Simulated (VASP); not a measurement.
# MnSb: the relaxed cell at several levels, part 2 of 3

Aim: relax MnSb at several levels and hold each cell against experiment. LASPH is on for some levels and off for others; the table marks which. The start is a cell from a database of measured crystal structures.

VASP 6.6.1, plane waves and PAW; the level of theory is named at each step.

Still holding for the runs below: The k-mesh is coarse for a metal.

So far. Step 2 (Relaxation with PBE): It ends with forces that vanish by symmetry and a pressure of -0.07 GPa. The volume lies -3.9 % from that of the database's start, which holds the thermal and zero-point expansion of its experiment. The conventional cell has a = 4.099 and c = 5.626 Å. Against its usual tendency, PBE gives a cell smaller than the listed one. The largest moment is 3.28 μB.

## Step 3: Relaxation with LDA

This step: LDA, spin-polarised from a ferromagnetic start; plane waves and PAW (Mn_pv, Sb) (VASP 6.6.1).

LDA, the lowest rung, knows the local density alone.

The input, INCAR:

```
SYSTEM = MnSb
PREC = Accurate
ENCUT = 520
EDIFF = 1E-06
NELM = 100
ISMEAR = -1
SIGMA = 0.05
LREAL = .FALSE.
ALGO = Normal
GGA = CA
NBANDS = 26
ISPIN = 2
MAGMOM = 4 4 0 0
LMAXMIX = 4
LORBIT = 11
LWAVE = .FALSE.
LCHARG = .FALSE.
KPAR = 2
IBRION = 2
NSW = 60
ISIF = 3
EDIFFG = -0.01
```

The input, POSCAR:

```
MnSb
1.0
    4.1200000000      0.0000000000      0.0000000000
   -2.0600000000      3.5680246636      0.0000000000
    0.0000000000      0.0000000000      5.7950000000
Mn Sb
2 2
Direct
    0.0000000000      0.0000000000      0.0000000000
    0.0000000000      0.0000000000      0.5000000000
    0.3333333333      0.6666666667      0.2500000000
    0.6666666667      0.3333333333      0.7500000000
```

The input, KPOINTS:

```
Automatic mesh
0
Gamma
6 6 4
0 0 0
```

Potentials, in the order of the species: Mn_pv and Sb (PBE family, release 64).

On the command line:

```console
$ mpirun -np 2 vasp_std
```

What it wrote:

```text
[banner, memory and clock lines left out]
running    2 mpi-ranks, on    1 nodes
 distrk:  each k-point on    1 cores,    2 groups
 distr:  one band on    1 cores,    1 groups

 POSCAR found type information on POSCAR MnSb
 POSCAR found :  2 types and       4 ions
|                                                                             |
|               ----> ADVICE to this user running VASP <----                  |
|                                                                             |
|     You enforced a specific xc type in the INCAR file but a different       |
|     [... a line on the potential file left out ...]
|     I HOPE YOU KNOW WHAT YOU ARE DOING!                                     |
|                                                                             |

 LDA part: xc-table for (Slater(with rela. corr.)+CA(PZ))
 , standard interpolation
 POSCAR, INCAR and KPOINTS ok, starting setup
 FFT: planning ... GRIDC
 FFT: planning ... GRID_SOFT
 FFT: planning ... GRID
 WAVECAR not read
 entering main loop
       N       E                     dE             d eps       ncg     rms          rms(c)
DAV:   1     0.312237251157E+03    0.31224E+03   -0.19205E+04  2472   0.140E+03
DAV:   2    -0.134364848163E+02   -0.32567E+03   -0.31476E+03  2246   0.381E+02
DAV:   3    -0.307398107389E+02   -0.17303E+02   -0.16778E+02  2598   0.954E+01
DAV:   4    -0.311337224939E+02   -0.39391E+00   -0.39238E+00  2424   0.138E+01
DAV:   5    -0.311412500594E+02   -0.75276E-02   -0.75265E-02  2484   0.227E+00    0.164E+01
DAV:   6    -0.328783549649E+02   -0.17371E+01   -0.36246E+01  2304   0.582E+01    0.224E+01
DAV:   7    -0.287978418009E+02    0.40805E+01   -0.16818E+01  2268   0.432E+01    0.610E+00
DAV:   8    -0.288675353328E+02   -0.69694E-01   -0.88643E-01  2266   0.528E+00    0.252E+00
DAV:   9    -0.288489486708E+02    0.18587E-01   -0.12600E-01  2346   0.288E+00    0.120E+00
DAV:  10    -0.288484773792E+02    0.47129E-03   -0.12339E-02  2356   0.678E-01    0.667E-01
DAV:  11    -0.288479665907E+02    0.51079E-03   -0.91330E-04  2378   0.212E-01    0.337E-01
DAV:  12    -0.288481578385E+02   -0.19125E-03   -0.79316E-04  2408   0.261E-01    0.130E-01
DAV:  13    -0.288481594591E+02   -0.16205E-05   -0.25254E-04  2376   0.127E-01    0.505E-02
DAV:  14    -0.288481619120E+02   -0.24530E-05   -0.14011E-05  2322   0.285E-02    0.253E-02
DAV:  15    -0.288481625737E+02   -0.66172E-06   -0.10542E-06  1184   0.106E-02
   1 F= -.28848163E+02 E0= -.28836851E+02  d E =-.288482E+02  mag=     6.3364
 curvature:   0.00 expect dE= 0.000E+00 dE for cont linesearch  0.000E+00
 trial: gam= 0.00000 g(F)=  0.197E-47 g(S)=  0.112E+01 ort = 0.000E+00 (trialstep = 0.100E+01)
 search vector abs. value=  0.112E+01
 bond charge predicted
       N       E                     dE             d eps       ncg     rms          rms(c)
DAV:   1    -0.618468603171E+02   -0.32999E+02   -0.39859E+02  2270   0.213E+02    0.597E+01
DAV:   2    -0.621530585107E+02   -0.30620E+00   -0.34613E+02  2244   0.187E+02    0.591E+01
DAV:   3    -0.324028386799E+02    0.29750E+02   -0.27579E+02  2258   0.136E+02    0.241E+01
DAV:   4    -0.300415825215E+02    0.23613E+01   -0.10494E+01  2266   0.226E+01    0.150E+01
DAV:   5    -0.296323694362E+02    0.40921E+00   -0.38339E-01  2498   0.498E+00    0.120E+01
DAV:   6    -0.292680062607E+02    0.36436E+00   -0.41321E-01  2376   0.577E+00    0.553E+00
DAV:   7    -0.292216690104E+02    0.46337E-01   -0.28892E-01  2404   0.478E+00    0.401E+00
DAV:   8    -0.292048274285E+02    0.16842E-01   -0.10877E-02  2320   0.932E-01    0.393E+00
DAV:   9    -0.291687534148E+02    0.36074E-01   -0.94439E-03  2366   0.859E-01    0.339E+00
DAV:  10    -0.291449781193E+02    0.23775E-01   -0.84550E-03  2378   0.679E-01    0.259E+00
DAV:  11    -0.291205798811E+02    0.24398E-01   -0.33991E-02  2336   0.131E+00    0.424E-01
DAV:  12    -0.291220060787E+02   -0.14262E-02   -0.70916E-03  2468   0.583E-01    0.601E-01
DAV:  13    -0.291232295358E+02   -0.12235E-02   -0.48424E-03  2536   0.361E-01    0.806E-01
DAV:  14    -0.291205989174E+02    0.26306E-02   -0.27184E-02  2504   0.791E-01    0.179E-01
DAV:  15    -0.291205089173E+02    0.90000E-04   -0.87012E-04  2250   0.198E-01    0.657E-02
DAV:  16    -0.291204993224E+02    0.95949E-05   -0.17679E-05  2346   0.256E-02    0.379E-02
DAV:  17    -0.291204982594E+02    0.10630E-05   -0.10762E-05  1974   0.212E-02    0.101E-02
DAV:  18    -0.291204980182E+02    0.24117E-06   -0.67416E-07  1112   0.750E-03
   2 F= -.29120498E+02 E0= -.29088362E+02  d E =-.272335E+00  mag=    -0.0005
[... from here on, the cycles between the ionic steps are left out ...]
   3 F= -.28116682E+02 E0= -.28095246E+02  d E =0.731480E+00  mag=    -0.0000
   4 F= -.29178722E+02 E0= -.29148537E+02  d E =-.330560E+00  mag=    -0.0000
   5 F= -.29182065E+02 E0= -.29152416E+02  d E =-.333902E+00  mag=    -0.0002
   6 F= -.29352373E+02 E0= -.29333260E+02  d E =-.170308E+00  mag=    -0.0001
   7 F= -.29383362E+02 E0= -.29364729E+02  d E =-.201297E+00  mag=    -0.0000
   8 F= -.29467411E+02 E0= -.29446418E+02  d E =-.840487E-01  mag=    -0.0000
   9 F= -.29529816E+02 E0= -.29511472E+02  d E =-.146454E+00  mag=     0.0001
  10 F= -.29532755E+02 E0= -.29513884E+02  d E =-.149394E+00  mag=     0.0000
  11 F= -.29541310E+02 E0= -.29521557E+02  d E =-.855427E-02  mag=     0.0000
  12 F= -.29543369E+02 E0= -.29522804E+02  d E =-.106135E-01  mag=     0.0000
  13 F= -.29543401E+02 E0= -.29522919E+02  d E =-.106456E-01  mag=     0.0001
  14 F= -.29543399E+02 E0= -.29522950E+02  d E =-.106433E-01  mag=     0.0001
  15 F= -.29543534E+02 E0= -.29523154E+02  d E =-.135657E-03  mag=     0.0001
 trial-energy change:   -0.000136  1 .order   -0.000145   -0.000179   -0.000110
 step:   0.7897(harm=  0.7897)  dis= 0.00000  next Energy=   -29.543631 (dE=-0.232E-03)
 bond charge predicted
       N       E                     dE             d eps       ncg     rms          rms(c)
DAV:   1    -0.295458436178E+02   -0.23091E-02   -0.32503E-02  2320   0.173E+00    0.423E-01
DAV:   2    -0.295468659576E+02   -0.10223E-02   -0.25776E-02  2308   0.174E+00    0.491E-01
DAV:   3    -0.295436676510E+02    0.31983E-02   -0.93117E-03  2308   0.108E+00    0.654E-02
DAV:   4    -0.295436115261E+02    0.56125E-04   -0.28642E-04  2204   0.101E-01    0.251E-02
DAV:   5    -0.295436016108E+02    0.99153E-05   -0.20591E-05  2304   0.424E-02    0.908E-03
DAV:   6    -0.295436010565E+02    0.55435E-06   -0.34797E-06  1936   0.178E-02
  16 F= -.29543601E+02 E0= -.29523331E+02  d E =-.202383E-03  mag=     0.0001
 curvature:  -0.60 expect dE=-0.124E-04 dE for cont linesearch -0.474E-08
 trial: gam=-0.08350 g(F)=  0.588E-47 g(S)=  0.205E-04 ort = 0.266E-05 (trialstep = 0.402E+00)
 search vector abs. value=  0.264E-04
 reached required accuracy - stopping structural energy minimisation
```

Wall time 2.8 min (2 MPI ranks of Intel Xeon 6975P-C (Granite Rapids), shared host); peak memory 0.49 GiB.

From OUTCAR (step 3):

```text
 Found     21 irreducible k-points:

   NELECT =      36.0000    total number of electrons

 E-fermi :  10.0773

 spin component 1
 k-point     1 :       0.0000    0.0000    0.0000
  band No.  band energies     occupation
    ...
     12       7.2728      1.00000
     13       8.1193      1.00000
     14       8.1193      1.00000
     15       9.6147      0.99990
     16       9.6147      0.99990
     17      10.8343      0.00000
     18      10.8343      0.00000
     19      10.9257      0.00000
     20      10.9257      0.00000
     21      12.8559      0.00000
    ...

 k-point     2 :       0.1667    0.0000    0.0000
  band No.  band energies     occupation
    ...
     13       7.7295      1.00000
     14       7.8749      1.00000
     15       9.2516      1.00000
     16       9.7045      0.99942
     17       9.7490      0.99859
     18      10.3629      0.00330
     19      10.9100      0.00000
     20      10.9282      0.00000
     21      12.4984      0.00000
     22      12.6880      0.00000
    ...

 k-point     3 :       0.3333    0.0000    0.0000
  band No.  band energies     occupation
    ...
     14       7.8444      1.00000
     15       8.5378      1.00000
     16       8.9793      1.00000
     17       9.5801      0.99995
     18       9.8977      0.97319
     19      10.8814      0.00000
     20      10.9353      0.00000
     21      11.2019      0.00000
     22      11.9986      0.00000
     23      13.7956      0.00000
    ...

 k-point     4 :       0.5000    0.0000    0.0000
  band No.  band energies     occupation
    ...
     14       7.6033      1.00000
     15       8.2850      1.00000
     16       8.7675      1.00000
     17       9.2183      1.00000
     18      10.0022      0.81794
     19      10.2005      0.07843
     20      10.8709      0.00000
     21      10.9405      0.00000
     22      11.4303      0.00000
     23      13.6619      0.00000
    ...

  Total        0.0155328      0.0155328      0.0349390      0.0000000      0.0000000     -0.0000000
  in kB        0.3743288      0.3743288      0.8420066      0.0000000      0.0000000     -0.0000000
  external PRESSURE =       0.5302214 kB  Pullay stress =       0.0000000 kB

  energy-cutoff  :      520.00
  volume of cell :       66.48
      direct lattice vectors                 reciprocal lattice vectors
     4.035717897 -0.000000000  0.000000000     0.247787389  0.143060116  0.000000000
    -2.017858949  3.495034222 -0.000000000     0.000000000  0.286120231  0.000000000
    -0.000000000 -0.000000000  4.713390614     0.000000000  0.000000000  0.212161495

 POSITION                                       TOTAL-FORCE (eV/Angst)
 -----------------------------------------------------------------------------------
      0.00000      0.00000      0.00000         0.000000     -0.000000     -0.000000
     -0.00000     -0.00000      2.35670         0.000000      0.000000     -0.000000
     -0.00000      2.33002      1.17835        -0.000000      0.000000     -0.000000
      2.01786      1.16501      3.53504         0.000000      0.000000      0.000000
 -----------------------------------------------------------------------------------
    total drift:                                0.000000     -0.000000      0.000000

  FREE ENERGIE OF THE ION-ELECTRON SYSTEM (eV)
  ---------------------------------------------------
  free  energy   TOTEN  =       -29.5436010565 eV

  energy  without entropy=      -29.5030599775  energy(sigma->0) =      -29.52333052

 total charge
# of ion       s       p       d       tot
------------------------------------------
    1        0.350   6.339   5.328  12.017
    2        0.350   6.339   5.328  12.017
    3        1.126   1.321   0.089   2.535
    4        1.126   1.321   0.089   2.535
--------------------------------------------------
tot          2.952  15.319  10.833  29.104

 magnetization (x)
# of ion       s       p       d       tot
------------------------------------------
    1        0.000   0.000   0.000   0.000
    2        0.000   0.000   0.000   0.000
    3       -0.000  -0.000   0.000  -0.000
    4       -0.000  -0.000   0.000  -0.000
--------------------------------------------------
tot          0.000  -0.000   0.000   0.000

[... 9 parts as in an earlier step ...]

[... 9 further parts left out ...]
```

The moments of the start collapse, so the state is non-magnetic; other starts or orders were not tried. The PAW data sets were made with PBE, though LDA sets exist; this is a small mismatch. After so large a change of volume the plane waves of the start cell no longer fit, so the final stress carries a basis-set error.

The steps of the relaxation:

```tsv
step	energy less that of the first step (eV)	largest force (eV/Å)	pressure (GPa)	volume (Å³)
1	0.0000	0.0000	-10.41	85.19
2	-0.2723	0.0000	-5.88	69.24
3	0.7315	0.0000	39.58	56.02
4	-0.3306	0.0000	-1.07	66.91
5	-0.3339	0.0000	0.41	66.26
6	-0.5042	0.0000	5.52	64.21
7	-0.5352	0.0000	8.88	63.09
8	-0.6192	0.0000	6.59	63.95
9	-0.6817	0.0000	2.00	65.77
10	-0.6846	0.0000	2.64	65.49
11	-0.6931	0.0000	1.29	65.98
12	-0.6952	0.0000	0.12	66.43
13	-0.6952	0.0000	0.19	66.38
14	-0.6952	0.0000	0.28	66.36
15	-0.6954	0.0000	0.20	66.41
16	-0.6954	0.0000	0.05	66.48
```

```tsv
cell as run	before	after	change
a (Å)	4.120	4.036	-2.0 %
b (Å)	4.120	4.036	-2.0 %
c (Å)	5.795	4.713	-18.7 %
volume (Å³/atom)	21.30	16.62	-22.0 %
```

The relaxed structure:

```cif
data_structure
_symmetry_space_group_name_H-M 'P 1'
_symmetry_Int_Tables_number 1
_cell_length_a 4.0357
_cell_length_b 4.0357
_cell_length_c 4.7134
_cell_angle_alpha 90.000
_cell_angle_beta 90.000
_cell_angle_gamma 120.000
_cell_volume 66.48
loop_
_atom_site_label
_atom_site_type_symbol
_atom_site_fract_x
_atom_site_fract_y
_atom_site_fract_z
_atom_site_occupancy
Mn1 Mn 0.00000 0.00000 0.00000 1
Mn2 Mn 0.00000 0.00000 0.50000 1
Sb3 Sb 0.33333 0.66667 0.25000 1
Sb4 Sb 0.66667 0.33333 0.75000 1
```

This step gave:

```
free energy (TOTEN)             : -29.54 eV
energy at zero smearing         : -29.52 eV
Fermi energy                    : 10.08 eV
pressure                        : 0.05302 GPa
SCF cycles over all ionic steps : 143
```

The spin moment in the PAW sphere vanishes on all atoms.

It ends at 16.62 Å³/atom, -22.0 % from the start, with 0.05 GPa left. The conventional cell has a = 4.036 and c = 4.713 Å. The moments are lost on the way, which shrinks a magnet's cell; a magnetic solution may have been missed. That is far more than a functional's usual error.

## Step 4: Relaxation with r2SCAN

This step: r2SCAN, spin-polarised from a ferromagnetic start; plane waves and PAW (Mn_pv, Sb) (VASP 6.6.1).

r2SCAN adds the kinetic-energy density, costs more than a GGA and is run with LASPH.

INCAR: that of step 3 with these lines changed.

```diff
@@ -9,3 +9,4 @@
 ALGO = Normal
-GGA = CA
+METAGGA = R2SCAN
+LASPH = .TRUE.
 NBANDS = 26
```

POSCAR is that of step 3.

KPOINTS is that of step 3.

On the command line:

```console
$ mpirun -np 2 vasp_std
```

What it wrote:

```text
[banner, memory and clock lines left out]
running    2 mpi-ranks, on    1 nodes
[...]
[... a notice as in an earlier step ...]

 LDA part: xc-table for (None), standard interpolation
 POSCAR, INCAR and KPOINTS ok, starting setup
[...]
entering main loop
       N       E                     dE             d eps       ncg     rms          rms(c)
DAV:   1     0.268412027766E+03    0.26841E+03   -0.19921E+04  2480   0.145E+03
DAV:   2    -0.705092570571E+02   -0.33892E+03   -0.32793E+03  2244   0.396E+02
DAV:   3    -0.884605967456E+02   -0.17951E+02   -0.17447E+02  2618   0.994E+01
DAV:   4    -0.888627601597E+02   -0.40216E+00   -0.40076E+00  2424   0.143E+01
[...]
DAV:  15    -0.819840788697E+02   -0.14460E-04   -0.42594E-06  2310   0.148E-02    0.860E-03
DAV:  16    -0.819840809439E+02   -0.20742E-05   -0.76170E-07  1222   0.754E-03    0.380E-03
DAV:  17    -0.819840802778E+02    0.66610E-06   -0.27309E-07  1148   0.334E-03
   1 F= -.81984080E+02 E0= -.81977753E+02  d E =-.819841E+02  mag=     7.2977
[... from here on, the cycles between the ionic steps are left out ...]
   2 F= -.81986980E+02 E0= -.81981053E+02  d E =-.289941E-02  mag=     7.3155
   3 F= -.81986971E+02 E0= -.81981078E+02  d E =-.289044E-02  mag=     7.3177
   4 F= -.81988004E+02 E0= -.81982538E+02  d E =-.103308E-02  mag=     7.3064
   5 F= -.81988092E+02 E0= -.81982704E+02  d E =-.112112E-02  mag=     7.3036
[...]
reached required accuracy - stopping structural energy minimisation
```

The job ended after 4.2 min (2 MPI ranks; peak memory 0.61 GiB).

Parts of OUTCAR (step 4):

```text
  Total       -0.0389421     -0.0389421     -0.0392494      0.0000000     -0.0000000      0.0000000
  in kB       -0.7273228     -0.7273228     -0.7330624      0.0000000     -0.0000000      0.0000000
  external PRESSURE =      -0.7292360 kB  Pullay stress =       0.0000000 kB

 POSITION                                       TOTAL-FORCE (eV/Angst)
 -----------------------------------------------------------------------------------
     -0.00000      0.00000      0.00000         0.000000      0.000000     -0.000000
      0.00000      0.00000      2.87375         0.000000      0.000000     -0.000000
     -0.00000      2.39682      1.43687         0.000000      0.000000      0.000000
      2.07571      1.19841      4.31062        -0.000000     -0.000000      0.000000
 -----------------------------------------------------------------------------------
    total drift:                                0.000000     -0.000000      0.000000

  FREE ENERGIE OF THE ION-ELECTRON SYSTEM (eV)
  ---------------------------------------------------
  free  energy   TOTEN  =       -81.9880918450 eV

  energy  without entropy=      -81.9773155132  energy(sigma->0) =      -81.98270368

 magnetization (x)
# of ion       s       p       d       tot
------------------------------------------
    1        0.039   0.033   3.721   3.794
    2        0.039   0.033   3.721   3.794
    3        0.012  -0.203   0.004  -0.186
    4        0.012  -0.203   0.004  -0.186
--------------------------------------------------
tot          0.103  -0.338   7.451   7.215

[... 2 parts as in an earlier step ...]

[... 2 further parts left out ...]
[key lines of the parts left out:]
E-fermi :   7.8821
```

The PAW data sets were made with PBE, which is usual practice but a small mismatch for other functionals.

The steps of the relaxation:

```tsv
step	energy less that of the first step (eV)	largest force (eV/Å)	pressure (GPa)	volume (Å³)
1	0.0000	0.0000	0.50	85.19
2	-0.0029	0.0000	-0.20	86.00
3	-0.0029	0.0000	-0.30	86.12
4	-0.0039	0.0000	-0.12	85.85
5	-0.0040	0.0000	-0.07	85.78
```

```tsv
conventional cell, symmetrised	before	after	change
a (Å)	4.120	4.151	+0.8 %
b (Å)	4.120	4.151	+0.8 %
c (Å)	5.795	5.747	-0.8 %
volume (Å³/atom)	21.30	21.45	+0.7 %
```

Final coordinates:

```
Mn Sb
1.0
     4.15142    0.00000    0.00000
    -2.07571    3.59524    0.00000
     0.00000    0.00000    5.74749
Mn Sb
2 2
Direct
  0.00000 0.00000 0.00000
  0.00000 0.00000 0.50000
  0.33333 0.66667 0.25000
  0.66667 0.33333 0.75000
```

Spin moment in the PAW sphere by atom:

```tsv
atom	spin moment in the PAW sphere (μB)
Mn1	3.79
Mn2	3.79
Sb3	-0.19
Sb4	-0.19
```

It ends at 21.45 Å³/atom, +0.7 % from the start, with -0.07 GPa left. The conventional cell has a = 4.151 and c = 5.747 Å. The largest moment is 3.79 μB.

[end of part 2 of 3]

[Lines on the potential files, build, host, timing and source positions are cut from VASP's logs without a mark.]

[Logs are printed without paths, hosts, clocks, repeated set-up lines and the standing remarks that a program may print on its own settings, such as how far it seeks lower states.]

[Hosts, paths, dates, database ids (printed as entryN), source tags and the programs' standing remarks are cut or masked in the printed files.]

[A measured line is paired with the nearest computed mode of its activity, which favours agreement.]

[In band tables of VASP the shares of atoms and orbitals are scaled to a sum of 1 inside the atoms' spheres.]
